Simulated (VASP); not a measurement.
# ZnIr (P-6m2) in VASP: notebook

ZnIr is run at these levels: PBEsol; tasks: single point.

All numbers are computed with VASP 6.6.1; they aren't measurements. Logs are shortened: lines on timing, memory, paths and dates and some standing lists are left out, and cuts for length are marked.

## 1. The cell of the first run

It takes space group P-6m2 (No. 187, hexagonal). The conventional cell has a = 2.777 Å, b = 2.777 Å, c = 4.164 Å, α = 90.00°, β = 90.00°, γ = 120.00°. Within 3.5 Å of Zn (site symmetry -6m2) lie 6 Ir at 2.63 Å and 6 Zn at 2.78 Å. Ir (site symmetry -6m2) has 6 Zn at 2.63 Å and 6 Ir at 2.78 Å within 3.5 Å.

## 2. Single point, PBEsol

INCAR reads:

```
PREC = Accurate
ENCUT = 520
EDIFF = 1E-6
ISMEAR = 1
SIGMA = 0.3
LREAL = False
LASPH = True
NELM = 100
ALGO = Normal
ISIF = 2
LWAVE = False
LCHARG = True
GGA = PS
LELF = True
LVHAR = True
NBANDS = 18
```

KPOINTS reads:

```
regular mesh
0
Gamma
  11 11 7
```

POSCAR reads:

```
ZnIr
1.0
    2.7771790000      0.0000000000      0.0000000000
   -1.3885900000      2.4051080000      0.0000000000
    0.0000000000      0.0000000000      4.1638620000
Zn Ir
1 1
Direct
    0.6666666667      0.3333333333      0.5000000000
    0.0000000000      0.0000000000      0.0000000000
```

Potentials or basis: VASP PAW PBE potentials, release 64 (Zn, Ir).

Run with:

```bash
cat potpaw_PBE.64/Zn/POTCAR potpaw_PBE.64/Ir/POTCAR > POTCAR
mpirun -np 1 vasp_std > vasp.out
```

OUTCAR:

```text
PREC = Accurate
   ENCUT = 520
   EDIFF = 1E-6
   ISMEAR = 1
   LREAL = False
   LASPH = True
   NELM = 100
   ISIF = 2
   GGA = PS

 ion  position               nearest neighbor table
   1  0.667  0.333  0.500-   2 2.63   2 2.63   2 2.63   2 2.63   2 2.63   2 2.63
   2  0.000  0.000  0.000-   1 2.63   1 2.63   1 2.63   1 2.63   1 2.63   1 2.63

  LATTYP: Found a hexagonal cell.
 ALAT       =     2.7771790000
 C/A-ratio  =     1.4993135120

  Lattice vectors:

 A1 = (   2.7771790000,   0.0000000000,   0.0000000000)
 A2 = (  -1.3885900000,   2.4051080000,   0.0000000000)
 A3 = (   0.0000000000,   0.0000000000,   4.1638620000)

Analysis of symmetry for initial positions (statically):
=====================================================================
 Subroutine PRICEL returns:
 Original cell was already a primitive cell.

 Routine SETGRP: Setting up the symmetry group for a
 hexagonal supercell.

 Subroutine GETGRP returns: Found 12 space group operations
 (whereof 12 operations were pure point group operations)
 out of a pool of 24 trial point group operations.

The static configuration has the point symmetry D_3h.

Analysis of symmetry for dynamics (positions and initial velocities):
=====================================================================
 Subroutine PRICEL returns:
 Original cell was already a primitive cell.

 Routine SETGRP: Setting up the symmetry group for a
 hexagonal supercell.

 Subroutine GETGRP returns: Found 12 space group operations
 (whereof 12 operations were pure point group operations)
 out of a pool of 24 trial point group operations.

The dynamic configuration has the point symmetry D_3h.

 Subroutine INISYM returns: Found 12 space group operations
 (whereof 12 operations are pure point group operations),
 and found     1 'primitive' translations

----------------------------------------------------------------------------------------

                                     Primitive cell

  volume of cell :      27.8122

  direct lattice vectors                    reciprocal lattice vectors
     2.777179000  0.000000000  0.000000000     0.360077618  0.207890947  0.000000000
    -1.388590000  2.405108000  0.000000000     0.000000000  0.415781745  0.000000000
     0.000000000  0.000000000  4.163862000     0.000000000  0.000000000  0.240161658

  length of vectors
     2.777179000  2.777179627  4.163862000     0.415781838  0.415781745  0.240161658

  position of ions in fractional coordinates (direct lattice)
     0.666666667  0.333333333  0.500000000
     0.000000000  0.000000000  0.000000000

  ion indices of the primitive-cell ions
   primitive index   ion index
                 1           1
                 2           2

----------------------------------------------------------------------------------------

 KPOINTS: regular mesh

Automatic generation of k-mesh.
 Grid dimensions read from file:
 generate k-points for:   11   11    7

 Generating k-lattice:

  Cartesian coordinates                     Fractional coordinates (reciprocal lattice)
     0.032734329  0.018899177  0.000000000     0.090909091  0.000000000  0.000000000
     0.000000000  0.037798340  0.000000000     0.000000000  0.090909091  0.000000000
     0.000000000  0.000000000  0.034308808     0.000000000  0.000000000  0.142857143

  Length of vectors
     0.037798349  0.037798340  0.034308808

  Shift w.r.t. Gamma in fractional coordinates (k-lattice)
     0.000000000  0.000000000  0.000000000

 Subroutine IBZKPT returns following result:
 ===========================================

 Found     64 irreducible k-points:

 Following reciprocal coordinates:
            Coordinates               Weight
  0.000000  0.000000  0.000000      1.000000
  0.090909 -0.000000  0.000000      6.000000
  0.181818 -0.000000  0.000000      6.000000
  0.272727  0.000000  0.000000      6.000000
  0.363636  0.000000  0.000000      6.000000
  0.454545 -0.000000  0.000000      6.000000
[... 16 lines left out ...]
  0.090909  0.090909  0.142857     12.000000
  0.181818  0.090909  0.142857     24.000000
 [... further k-points ...]
   k-points           NKPTS =     64   k-points in BZ     NKDIM =     64   number of bands    NBANDS=     18
   number of dos      NEDOS =    301   number of ions     NIONS =      2
   total plane-waves  NPLWV =  18432
   dimension x,y,z NGX =    24 NGY =   24 NGZ =   32
   dimension x,y,z NGXF=    48 NGYF=   48 NGZF=   64
   ions per type =               1   1
   NGX,Y,Z   is equivalent  to a cutoff of  14.37, 14.37, 12.78 a.u.
   NGXF,Y,Z  is equivalent  to a cutoff of  28.73, 28.73, 25.55 a.u.
 SYSTEM =  unknown system
   PREC   = accura    normal or accurate (medium, high low for compatibility)
   ISTART =      0    job   : 0-new  1-cont  2-samecut
   ICHARG =      2    charge: 1-file 2-atom 10-const
   ISPIN  =      1    spin polarized calculation?
   LNONCOLLINEAR =      F non collinear calculations
   LSORBIT =      F    spin-orbit coupling
   LASPH  =      T    aspherical Exc in radial PAW
   ENCUT  =  520.0 eV  38.22 Ry    6.18 a.u.   5.16  5.16  7.74*2*pi/ulx,y,z
   NELM   =    100;   NELMIN=  2; NELMDL= -5     # of ELM steps
   EDIFF  = 0.1E-05   stopping-criterion for ELM
   LREAL  =      F    real-space projection
   EDIFFG = 0.1E-04   stopping-criterion for IOM
   NSW    =      0    number of steps for IOM
   IBRION =     -1    ionic relax: 0-MD 1-quasi-New 2-CG
   NFREE  =      0    steps in history (QN), initial steepest desc. (CG)
   ISIF   =      2    stress and relaxation
   ISYM   =      2    0-nonsym 1-usesym 2-fastsym
   POTIM  = 0.5000    time-step for ionic-motion
   TEBEG  =    0.0;   TEEND  =   0.0 temperature during run
   PSTRESS=    0.0 pullay stress
   NELECT =      21.0000    total number of electrons
   NUPDOWN=      -1.0000    fix difference up-down
   EMIN   =  10.00;   EMAX   =-10.00  energy-range for DOS
   EFERMI =   0.00;   METHOD = LEGACY
   ISMEAR =     1;   SIGMA  =   0.30  broadening in eV -4-tet -1-fermi 0-gaus
   EFERMI_NEDOS =   21; number of points for ismear=-14 and -15
   IALGO  =     38    algorithm
   IMIX   =      4    mixing-type and parameters
     AMIX     =   0.40;   BMIX     =  1.00
     AMIX_MAG =   1.60;   BMIX_MAG =  1.00
  volume/ion in A,a.u.               =      13.91        93.84
  Fermi-wavevector in a.u.,A,eV,Ry     =   1.490744  2.817097 30.236458  2.222317
  Thomas-Fermi vector in A             =   2.603487
   LORBIT       =      0    0 simple, 1 ext, 2 COOP (PROOUT), +10 PAW based schemes
   GGA     = PS    functional components
   LHFCALC =     F    Hartree Fock is set to
   AEXX    =    0.0000 exact exchange contribution
   IVDW    =     0    specifies the selected vdW correction
   LEPSILON=     F    determine dielectric tensor
   LRPA    =     F    only Hartree local field effects (RPA)
 non-spin polarized calculation
 Methfessel and Paxton  Order N= 1 SIGMA  =   0.30
  energy-cutoff  :      520.00
  volume of cell :       27.81
 maximum number of plane-waves:       761
 NGX is ok and might be reduce to    24
   NGX = 11   NGY = 11   NGZ = 15

 number of electron      20.9999991 magnetization

 Free energy of the ion-electron system (eV)
  ---------------------------------------------------
  ext. energy  EPLUGINS =         0.00000000
  ---------------------------------------------------
  free energy    TOTEN  =       -11.74450814 eV

  energy without entropy =      -11.75274340  energy(sigma->0) =      -11.74725323

 E-fermi :   6.3477     XC(G=0): -13.2087

 val. band max:        6.2878319709   @ k =   0.0909  -0.0000   0.2857
 cond. band min:       6.4449366319   @ k =   0.4545   0.0909   0.4286
 fundamental gap:      0.1571046610
 Fermi energy:         6.3477339059

 k-point     1 :       0.0000    0.0000    0.0000
  band No.  band energies     occupation
      1      -4.2320      2.00000
      2      -1.5199      2.00000
      3      -0.7272      2.00000
      4      -0.7272      2.00000
      5      -0.3906      2.00000
      6      -0.3906      2.00000
[... 10 lines left out ...]
     17      25.8624      0.00000
     18      25.8625      0.00000

 k-point     2 :       0.0909   -0.0000    0.0000
  band No.  band energies     occupation
      1      -3.9718      2.00000
      2      -1.4291      2.00000
      3      -0.7604      2.00000
      4      -0.6793      2.00000
      5      -0.4434      2.00000
      6      -0.4093      2.00000
[... 10 lines left out ...]
     17      25.5214      0.00000
     18      26.3637      0.00000

 k-point     3 :       0.1818   -0.0000    0.0000
  band No.  band energies     occupation
      1      -3.2369      2.00000
      2      -1.2483      2.00000
      3      -0.8101      2.00000
      4      -0.5907      2.00000
      5      -0.5486      2.00000
      6      -0.4593      2.00000
[... 10 lines left out ...]
     17      23.9191      0.00000
     18      25.8519      0.00000

 k-point     4 :       0.2727    0.0000    0.0000
  band No.  band energies     occupation
      1      -2.2143      2.00000
      2      -1.1989      2.00000
      3      -0.7957      2.00000
      4      -0.6713      2.00000
      5      -0.5252      2.00000
      6      -0.3720      2.00000
[... 10 lines left out ...]
     17      22.7064      0.00000
     18      24.3885      0.00000

 k-point     5 :       0.3636    0.0000    0.0000
  band No.  band energies     occupation
      1      -1.5309      2.00000
      2      -1.1989      2.00000
      3      -0.9956      2.00000
      4      -0.5860      2.00000
      5      -0.2037      2.00000
      6      -0.0670      2.00000
[... 10 lines left out ...]
     17      20.6939      0.00000
     18      22.6887      0.00000

 k-point     6 :       0.4545   -0.0000    0.0000
  band No.  band energies     occupation
      1      -1.4820      2.00000
      2      -1.1223      2.00000
      3      -1.1189      2.00000
      4      -0.6222      2.00000
      5      -0.1006      2.00000
      6       0.5736      2.00000
[... 10 lines left out ...]
     17      19.6974      0.00000
     18      22.6096      0.00000

 k-point     7 :       0.0909    0.0909    0.0000
  band No.  band energies     occupation
      1      -3.4722      2.00000
      2      -1.2865      2.00000
      3      -0.8219      2.00000
      4      -0.5774      2.00000
      5      -0.5402      2.00000
      6      -0.4474      2.00000
[... 10 lines left out ...]
     17      24.5723      0.00000
     18      26.1160      0.00000

 k-point     8 :       0.1818    0.0909    0.0000
  band No.  band energies     occupation
      1      -2.5698      2.00000
      2      -1.1440      2.00000
      3      -0.8587      2.00000
      4      -0.7120      2.00000
      5      -0.5122      2.00000
      6      -0.3827      2.00000
[... 10 lines left out ...]
     17      24.2287      0.00000
     18      26.1977      0.00000
[... 229 lines left out ...]
     17      23.2061      0.00000
     18      26.2715      0.00000

 k-point    20 :       0.2727    0.0000    0.1429
  band No.  band energies     occupation
      1      -2.0858      2.00000
      2      -1.1648      2.00000
      3      -0.7838      2.00000
      4      -0.6418      2.00000
      5      -0.5138      2.00000
      6      -0.3721      2.00000
[... 10 lines left out ...]
     17      22.5098      0.00000
     18      24.9060      0.00000

 k-point    21 :       0.3636    0.0000    0.1429
  band No.  band energies     occupation
      1      -1.5587      2.00000
      2      -1.2204      2.00000
      3      -0.8574      2.00000
      4      -0.5623      2.00000
      5      -0.2053      2.00000
      6      -0.0215      2.00000
[... 10 lines left out ...]
     17      21.5397      0.00000
     18      22.7031      0.00000

 k-point    22 :       0.4545   -0.0000    0.1429
  band No.  band energies     occupation
      1      -1.5149      2.00000
      2      -1.2970      2.00000
      3      -0.8513      2.00000
      4      -0.5930      2.00000
      5      -0.1013      2.00000
      6       0.5055      2.00000
[... 10 lines left out ...]
     17      20.3461      0.00000
     18      21.6885      0.00000

 k-point    23 :       0.0909    0.0909    0.1429
  band No.  band energies     occupation
      1      -3.2664      2.00000
      2      -1.2527      2.00000
      3      -0.8272      2.00000
      4      -0.5901      2.00000
      5      -0.5456      2.00000
      6      -0.4380      2.00000
[... 10 lines left out ...]
     17      24.2389      0.00000
     18      25.5754      0.00000

 k-point    24 :       0.1818    0.0909    0.1429
  band No.  band energies     occupation
      1      -2.4015      2.00000
      2      -1.1102      2.00000
      3      -0.8592      2.00000
      4      -0.7068      2.00000
      5      -0.5023      2.00000
      6      -0.3771      2.00000
[... 10 lines left out ...]
     17      23.9885      0.00000
     18      25.2869      0.00000

 [... further k-points ...]

------------------------ aborting loop because EDIFF is reached ----------------------------------------

  FORCE on cell =-STRESS in cart. coord.  units (eV):
  Direction    XX          YY          ZZ          XY          YZ          ZX
  --------------------------------------------------------------------------------------
  -------------------------------------------------------------------------------------
  Total       -0.8013700     -0.8013703     -0.1582067      0.0000002     -0.0000000      0.0000000
  in kB      -46.1645770    -46.1645937     -9.1138269      0.0000096     -0.0000000      0.0000000
  external PRESSURE =     -33.8143325 kB  Pullay stress =       0.0000000 kB

 VOLUME and BASIS-vectors are now :
 -----------------------------------------------------------------------------
  energy-cutoff  :      520.00
  volume of cell :       27.81
      direct lattice vectors                 reciprocal lattice vectors
     2.777179000  0.000000000  0.000000000     0.360077618  0.207890947  0.000000000
    -1.388590000  2.405108000  0.000000000     0.000000000  0.415781745  0.000000000
     0.000000000  0.000000000  4.163862000     0.000000000  0.000000000  0.240161658

 POSITION                                       TOTAL-FORCE (eV/Angst)
 -----------------------------------------------------------------------------------
      1.38859      0.80170      2.08193         0.000000     -0.000000      0.000000
      0.00000      0.00000      0.00000        -0.000000      0.000000      0.000000
 -----------------------------------------------------------------------------------
    total drift:                                0.000004      0.000004      0.000000

  FREE ENERGIE OF THE ION-ELECTRON SYSTEM (eV)
  ---------------------------------------------------
  free  energy   TOTEN  =       -11.7445081423 eV

  energy  without entropy=      -11.7527434006  energy(sigma->0) =      -11.74725323
```

Wall time 35 s (1 thread of Intel Xeon 8259CL, shared host); peak memory 0.18 GiB.

Results:

```
Free energy            : -11.7445 eV
Pressure               : -3.4 GPa
Band gap on the k mesh : zero (an odd number of electrons rules out a gap without spin polarisation)
```

Caveat: the cell stands under tension; so wide a smearing shifts energies and pressures; the PAW data sets were made with another functional, which shifts forces and pressure a little; spin-orbit coupling is left out, which moves the levels of the heavy elements.

## 3. Single point, PBEsol

INCAR reads:

```
PREC = Accurate
ENCUT = 520
EDIFF = 1E-7
ISMEAR = 1
SIGMA = 0.2
LREAL = F
LASPH = T
NELM = 60
ALGO = Normal
ISIF = 2
LWAVE = F
LCHARG = F
GGA = PS
NBANDS = 18
```

KPOINTS reads:

```
Automatic mesh
0
Gamma
  11 11 7
```

POSCAR is that of step 2.

Potentials or basis: VASP PAW PBE potentials, release 64 (Zn, Ir).

Run with:

```bash
cat potpaw_PBE.64/Zn/POTCAR potpaw_PBE.64/Ir/POTCAR > POTCAR
mpirun -np 1 vasp_std > vasp.out
```

OUTCAR:

```text
PREC = Accurate
   ENCUT = 520
   EDIFF = 1E-7
   ISMEAR = 1
   LREAL = F
   LASPH = T
   NELM = 60
   ISIF = 2
   GGA = PS

 ion  position               nearest neighbor table
   1  0.667  0.333  0.500-   2 2.63   2 2.63   2 2.63   2 2.63   2 2.63   2 2.63
   2  0.000  0.000  0.000-   1 2.63   1 2.63   1 2.63   1 2.63   1 2.63   1 2.63

  LATTYP: Found a hexagonal cell.
 ALAT       =     2.7771790000
 C/A-ratio  =     1.4993135120

  Lattice vectors:

[... 689 lines left out ...]

 [... further k-points ...]

------------------------ aborting loop because EDIFF is reached ----------------------------------------

  FORCE on cell =-STRESS in cart. coord.  units (eV):
  Direction    XX          YY          ZZ          XY          YZ          ZX
  --------------------------------------------------------------------------------------
  -------------------------------------------------------------------------------------
  Total       -0.7763341     -0.7763344     -0.1448338      0.0000002     -0.0000000      0.0000000
  in kB      -44.7223349    -44.7223511     -8.3434504      0.0000093     -0.0000000      0.0000000
  external PRESSURE =     -32.5960455 kB  Pullay stress =       0.0000000 kB

 VOLUME and BASIS-vectors are now :
 -----------------------------------------------------------------------------
  energy-cutoff  :      520.00
  volume of cell :       27.81
      direct lattice vectors                 reciprocal lattice vectors
     2.777179000  0.000000000  0.000000000     0.360077618  0.207890947  0.000000000
    -1.388590000  2.405108000  0.000000000     0.000000000  0.415781745  0.000000000
     0.000000000  0.000000000  4.163862000     0.000000000  0.000000000  0.240161658

 POSITION                                       TOTAL-FORCE (eV/Angst)
 -----------------------------------------------------------------------------------
      1.38859      0.80170      2.08193         0.000000     -0.000000      0.000000
      0.00000      0.00000      0.00000        -0.000000      0.000000      0.000000
 -----------------------------------------------------------------------------------
    total drift:                                0.000004      0.000004      0.000000

  FREE ENERGIE OF THE ION-ELECTRON SYSTEM (eV)
  ---------------------------------------------------
  free  energy   TOTEN  =       -11.7469269227 eV

  energy  without entropy=      -11.7511255198  energy(sigma->0) =      -11.74832646
```

Run time: 47 s. Hardware: 1 thread of Intel Xeon 8259CL, shared host; peak memory 0.18 GiB.

What came out:

```
Free energy            : -11.7469 eV
Pressure               : -3.3 GPa
Band gap on the k mesh : zero (an odd number of electrons rules out a gap without spin polarisation)
```

Stress tensor (GPa, compression positive):
```
-4.47  0.00  0.00
 0.00 -4.47  0.00
 0.00  0.00 -0.83
```

Caveat: the cell stands under tension; the PAW data sets were made with another functional, which shifts forces and pressure a little; spin-orbit coupling is left out, which moves the levels of the heavy elements.

## 4. Single point, PBEsol

INCAR reads:

```
SYSTEM = ZnIr
PREC     = Accurate       ! precision mode
ENCUT    = 520            ! plane-wave cutoff, eV
EDIFF    = 1E-6           ! SCF threshold, eV
ISMEAR   = 1              ! smearing method
SIGMA    = 0.1            ! smearing width, eV
LREAL    = .FALSE.        ! projectors in reciprocal space
LASPH    = .TRUE.         ! aspherical terms in the spheres
NELM     = 80             ! most SCF steps
ALGO     = Normal         ! electronic algorithm
ISIF     = 2              ! what is computed and relaxed
LWAVE    = .FALSE.        ! write WAVECAR
LCHARG   = .TRUE.         ! write CHGCAR
GGA      = PS             ! functional
LELF     = .TRUE.         ! ELF
LVHAR    = .TRUE.       
NBANDS   = 18             ! bands
```

KPOINTS reads:

```
regular mesh
0
G
  11 11 7
  0 0 0
```

POSCAR is that of step 3.

Run with:

```bash
cat potpaw_PBE.64/Zn/POTCAR potpaw_PBE.64/Ir/POTCAR > POTCAR
mpirun -np 1 vasp_std > vasp.out
```

Wall time 40 s (1 thread of Intel Xeon 8259CL, shared host); peak memory 0.18 GiB.

The run converged. Its results:

| Property | Result |
| --- | --- |
| Free energy | -11.7488 eV |
| Pressure | -3.3 GPa |
| Band gap on the k mesh | zero (an odd number of electrons rules out a gap without spin polarisation) |

Stress tensor (GPa, compression positive):
```
-4.57  0.00  0.00
 0.00 -4.57  0.00
 0.00  0.00 -0.83
```

Levels at points of the mesh, in eV from the Fermi level:
| k point | band 8 | band 9 | band 10 | band 11 | band 12 | band 13 |
| --- | --- | --- | --- | --- | --- | --- |
| (0.00, 0.00, 0.00) | -2.80 | -2.80 | -0.80 | -0.16 | -0.16 | 5.44 |

Caveat: the cell stands under tension; the PAW data sets were made with another functional, which shifts forces and pressure a little; spin-orbit coupling is left out, which moves the levels of the heavy elements.

[end of part 1 of 2]

The gap in the log of VASP goes by the Fermi energy; the results here count the filled bands.